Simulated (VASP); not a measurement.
# ThP (Fm-3m) in VASP: a series of runs, part 2 of 2

VASP 6.6.1. The steps go on from the part before.

## Step 3: Single point, LDA

File INCAR:

```
PREC = Accurate
ENCUT = 400
EDIFF = 1E-6
ISMEAR = 0
SIGMA = 0.05
LREAL = False
LASPH = True
NELM = 100
ALGO = Normal
ISIF = 2
LWAVE = False
LCHARG = False
GGA = CA
ADDGRID = False
```

File KPOINTS:

```
Automatic mesh
0
Gamma
  2 2 2
```

File POSCAR:

```
ThP
1.0
    0.0000000000      2.9120000000      2.9120000000
    2.9120000000      0.0000000000      2.9120000000
    2.9120000000      2.9120000000      0.0000000000
Th P
1 1
Direct
    0.5000000000      0.5000000000      0.5000000000
    0.0000000000      0.0000000000      0.0000000000
```

Potentials or basis: VASP PAW LDA potentials, release 64 (Th, P_h).

Run with:

```console
$ cat potpaw_LDA.64/Th/POTCAR potpaw_LDA.64/P_h/POTCAR > POTCAR
$ mpirun -np 1 vasp_std > vasp.out
```

OUTCAR:

```text
PREC = Accurate
   ENCUT = 400
   EDIFF = 1E-6
   ISMEAR = 0
   LREAL = False
   LASPH = True
   NELM = 100
   ISIF = 2
   GGA = CA

 Found      3 irreducible k-points:

 Following reciprocal coordinates:
            Coordinates               Weight
  0.000000  0.000000  0.000000      1.000000
  0.500000  0.000000  0.000000      4.000000
  0.500000  0.500000  0.000000      3.000000
   k-points           NKPTS =      3   k-points in BZ     NKDIM =      3   number of bands    NBANDS=     12
   number of dos      NEDOS =    301   number of ions     NIONS =      2
   total plane-waves  NPLWV =  21952
   dimension x,y,z NGX =    28 NGY =   28 NGZ =   28
   dimension x,y,z NGXF=    56 NGYF=   56 NGZF=   56
   ions per type =               1   1
   NGX,Y,Z   is equivalent  to a cutoff of  11.30, 11.30, 11.30 a.u.
   NGXF,Y,Z  is equivalent  to a cutoff of  22.61, 22.61, 22.61 a.u.
 SYSTEM =  unknown system
   PREC   = accura    normal or accurate (medium, high low for compatibility)
   ISTART =      0    job   : 0-new  1-cont  2-samecut
   ICHARG =      2    charge: 1-file 2-atom 10-const
   ISPIN  =      1    spin polarized calculation?
   LNONCOLLINEAR =      F non collinear calculations
   LSORBIT =      F    spin-orbit coupling
   LASPH  =      T    aspherical Exc in radial PAW
   ENCUT  =  400.0 eV  29.40 Ry    5.42 a.u.   6.72  6.72  6.72*2*pi/ulx,y,z
   NELM   =    100;   NELMIN=  2; NELMDL= -5     # of ELM steps
   EDIFF  = 0.1E-05   stopping-criterion for ELM
[... 8 lines left out ...]
   TEBEG  =    0.0;   TEEND  =   0.0 temperature during run
   PSTRESS=    0.0 pullay stress
   NELECT =      17.0000    total number of electrons
   NUPDOWN=      -1.0000    fix difference up-down
   EMIN   =  10.00;   EMAX   =-10.00  energy-range for DOS
   EFERMI =   0.00;   METHOD = LEGACY
   ISMEAR =     0;   SIGMA  =   0.05  broadening in eV -4-tet -1-fermi 0-gaus
   EFERMI_NEDOS =   21; number of points for ismear=-14 and -15
   IALGO  =     38    algorithm
   IMIX   =      4    mixing-type and parameters
     AMIX     =   0.40;   BMIX     =  1.00
     AMIX_MAG =   1.60;   BMIX_MAG =  1.00
  volume/ion in A,a.u.               =      24.69       166.64
  Fermi-wavevector in a.u.,A,eV,Ry     =   1.147334  2.168146 17.910366  1.316375
  Thomas-Fermi vector in A             =   2.284014
   LORBIT       =      0    0 simple, 1 ext, 2 COOP (PROOUT), +10 PAW based schemes
   GGA     = CA    functional components
   LHFCALC =     F    Hartree Fock is set to
   AEXX    =    0.0000 exact exchange contribution
   IVDW    =     0    specifies the selected vdW correction
   LEPSILON=     F    determine dielectric tensor
   LRPA    =     F    only Hartree local field effects (RPA)
 non-spin polarized calculation
 Gauss-broadening in eV      SIGMA  =   0.05
  energy-cutoff  :      400.00
  volume of cell :       49.39
 maximum number of plane-waves:       934
 NGX is ok and might be reduce to    28
   NGX = 13   NGY = 13   NGZ = 13

 number of electron      16.9999999 magnetization

 Free energy of the ion-electron system (eV)
  ---------------------------------------------------
  ext. energy  EPLUGINS =         0.00000000
  ---------------------------------------------------
  free energy    TOTEN  =       -17.14798152 eV

  energy without entropy =      -17.13834013  energy(sigma->0) =      -17.14316082

 E-fermi :   7.7373     XC(G=0): -10.8568

 val. band max:        6.2458066191   @ k =   0.5000   0.5000   0.0000
 cond. band min:       7.7525314155   @ k =   0.0000   0.0000   0.0000
 fundamental gap:      1.5067247965
 Fermi energy:         7.7373029130

 k-point     1 :       0.0000    0.0000    0.0000
  band No.  band energies     occupation
      1     -31.7723      2.00000
      2      -9.5453      2.00000
      3      -9.5453      2.00000
      4      -9.5453      2.00000
      5      -3.2150      2.00000
      6       6.1179      2.00000
      7       6.1179      2.00000
      8       6.1179      2.00000
      9       7.7525      0.66667
     10       7.7525      0.66667
     11       7.7525      0.66667
     12       8.9322      0.00000

 k-point     2 :       0.5000    0.0000    0.0000
  band No.  band energies     occupation
      1     -31.7285      2.00000
      2     -10.5982      2.00000
      3      -9.6298      2.00000
      4      -9.6298      2.00000
      5      -0.8676      2.00000
      6       2.5155      2.00000
      7       4.3095      2.00000
      8       4.3095      2.00000
      9       8.6553      0.00000
     10       9.2115      0.00000
     11       9.2115      0.00000
     12       9.9851      0.00000

 k-point     3 :       0.5000    0.5000    0.0000
  band No.  band energies     occupation
      1     -31.7146      2.00000
      2     -10.3415      2.00000
      3      -9.8636      2.00000
      4      -9.8636      2.00000
      5      -2.6397      2.00000
      6       5.5404      2.00000
      7       5.9689      2.00000
      8       6.2458      2.00000
      9       6.2458      2.00000
     10       9.5917      0.00000
     11       9.6742      0.00000
     12       9.8943      0.00000

------------------------ aborting loop because EDIFF is reached ----------------------------------------

  FORCE on cell =-STRESS in cart. coord.  units (eV):
  Direction    XX          YY          ZZ          XY          YZ          ZX
  --------------------------------------------------------------------------------------
  -------------------------------------------------------------------------------------
  Total       -0.6188190     -0.6188190     -0.6188190      0.0000000      0.0000000      0.0000000
  in kB      -20.0756740    -20.0756740    -20.0756740      0.0000000      0.0000000      0.0000000
  external PRESSURE =     -20.0756740 kB  Pullay stress =       0.0000000 kB

 VOLUME and BASIS-vectors are now :
 -----------------------------------------------------------------------------
  energy-cutoff  :      400.00
  volume of cell :       49.39
      direct lattice vectors                 reciprocal lattice vectors
     0.000000000  2.912000000  2.912000000    -0.171703297  0.171703297  0.171703297
     2.912000000  0.000000000  2.912000000     0.171703297 -0.171703297  0.171703297
     2.912000000  2.912000000  0.000000000     0.171703297  0.171703297 -0.171703297

 POSITION                                       TOTAL-FORCE (eV/Angst)
 -----------------------------------------------------------------------------------
      2.91200      2.91200      2.91200         0.000000     -0.000000     -0.000000
      0.00000      0.00000      0.00000        -0.000000      0.000000      0.000000
 -----------------------------------------------------------------------------------
    total drift:                                0.000000      0.000000      0.000000

  FREE ENERGIE OF THE ION-ELECTRON SYSTEM (eV)
  ---------------------------------------------------
  free  energy   TOTEN  =       -17.1479815203 eV

  energy  without entropy=      -17.1383401253  energy(sigma->0) =      -17.14316082
```

stdout:

```text
POSCAR found type information on POSCAR ThP
 POSCAR found :  2 types and       2 ions
 scaLAPACK will be used
 LDA part: xc-table for (Slater(with rela. corr.)+CA(PZ))
 , standard interpolation
 POSCAR, INCAR and KPOINTS ok, starting setup
 FFT: planning ... GRIDC
 FFT: planning ... GRID_SOFT
 FFT: planning ... GRID
 WAVECAR not read
 entering main loop
```

Wall time 3.7 s (1 thread of Intel Xeon 6975P-C (Granite Rapids), shared host); peak memory 0.14 GiB.

These settings aren't checked as converged: the numbers below hold their error.

Results:

```yaml
Free_energy: -17.1480 eV
Band_gap_on_the_k_mesh: none (metal or under the smearing width)
```

Caveat: the k mesh is coarse (spacing up to 0.93 Å⁻¹), so the values aren't converged; the cutoff is under 1.25 times the usual one of these potentials, so pressure, stress and relaxed cells hold a basis-set (Pulay) error; spin-orbit coupling is left out, which moves the levels of the heavy elements.

## Step 4: Single point, LDA

INCAR, as its differences from that of step 3:

```diff
@@ -1,3 +1,3 @@
 PREC = Accurate
-ENCUT = 400
+ENCUT = 500
 EDIFF = 1E-6
```

KPOINTS is that of step 3.

POSCAR is that of step 3.

Run with:

```console
$ cat potpaw_LDA.64/Th/POTCAR potpaw_LDA.64/P_h/POTCAR > POTCAR
$ mpirun -np 1 vasp_std > vasp.out
```

Run time: 2.8 s. Hardware: 1 thread of Intel Xeon 6975P-C (Granite Rapids), shared host; peak memory 0.15 GiB.

These settings aren't checked as converged: the numbers below hold their error.

Results:

```yaml
Free_energy: -17.1497 eV
Pressure: -2.0 GPa
Band_gap_on_the_k_mesh: none (metal or under the smearing width)
```

Caveat: the k mesh is coarse (spacing up to 0.93 Å⁻¹), so the values aren't converged; spin-orbit coupling is left out, which moves the levels of the heavy elements.

## Step 5: The reference run

An earlier run on the cell as given: functional PBE; potentials or basis VASP PAW PBE potentials, release 64 (Th, P); cutoff 520 eV; k mesh 8 × 8 × 8; occupations fermi-dirac, width 0.05 eV; no spin polarisation.

- Pressure: 2.0 GPa
- Band gap on the k mesh: none (metal or under the smearing width)
